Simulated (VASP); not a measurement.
# K: highest frequency against volume scale, fitted and tested on a withheld row

The database entry behind the starting cell lists a temperature near 5 K, so it need not match the best structure at ambient conditions.

System: K, 27 K in the cell, space group Im-3m. From the study “K: thermal expansion”.

Method: PBEsol; plane waves and PAW (K_sv) (VASP 6.6.1). Settings shared by all rows: 3×3×3 supercell, PAW datasets (K_sv), PAW release PBE 64, 3×3×3 k-mesh, ENCUT 400 eV, ISMEAR 1, SIGMA 0.15 eV. Phonon-phonon terms beyond the change with volume and the electrons' free energy are left out, and the supercell is small, so the curves are least sure at high temperature.

Results; the value marked ? is withheld:

```csv
volume scale,highest frequency (cm⁻¹)
0.98,82.78
1,80.01
1.02,?
1.04,75.58
1.06,73.51
1.08,71.28
```

Q: Fit the rows given and predict the highest frequency at volume scale = 1.02.

**Law.** A mode with a constant Grüneisen parameter γ obeys ln ω = const − γ ln V, a straight line in u = ln(V/1.04). In symbols, ln ω = c0 + c1 u, with highest frequency in cm⁻¹.

**Fit.** Least squares on 5 rows: the means are -0.0083712 for u and 4.33752 for ln ω; the sums about the means are Sxx = 0.00650613 and Sxy = -0.00986852. So c1 = Sxy/Sxx = -1.5168 and c0 = 4.33752 − c1 × (-0.0083712) = 4.3248.

```csv
volume scale,u,ln ω,computed,fit,computed − fit
0.98,-0.059423,4.4162,82.78,82.676,0.104
1,-0.039221,4.3822,80.01,80.181,-0.171
1.04,0,4.3252,75.58,75.550,0.030
1.06,0.019048,4.2974,73.51,73.399,0.111
1.08,0.03774,4.2666,71.28,71.347,-0.067
```

The slope gives γ = −c1 = 1.52: the frequency falls as the cell expands.

**Prediction.** At volume scale = 1.02, u = -0.019418, the fit gives ln ω = 4.3543, so the law predicts 77.809 cm⁻¹. The computed value is 77.71 cm⁻¹, 0.099 below the prediction (0.1 % of it). The row lies between fitted rows, so this is an interpolation.

Wall times in the study that this comes from, which may hold more runs than are used here (VASP, finite displacements, PBEsol, K, 27 atoms in the unit cell, k-mesh 3×3×3, cutoff 400 eV, supercell 3×3×3): 6 runs, 13 to 20 min each, on 12 MPI ranks of Intel Xeon 6975P-C (Granite Rapids), shared host.

[Lines on the potential files, build, host, timing and source positions are cut from VASP's logs without a mark.]

[Logs are printed without paths, hosts, clocks, repeated set-up lines and the standing remarks that a program may print on its own settings, such as how far it seeks lower states.]

[Hosts, paths, dates, database ids (printed as entryN), source tags and the programs' standing remarks are cut or masked in the printed files.]

[In band tables of VASP the shares of atoms and orbitals are scaled to a sum of 1 inside the atoms' spheres.]
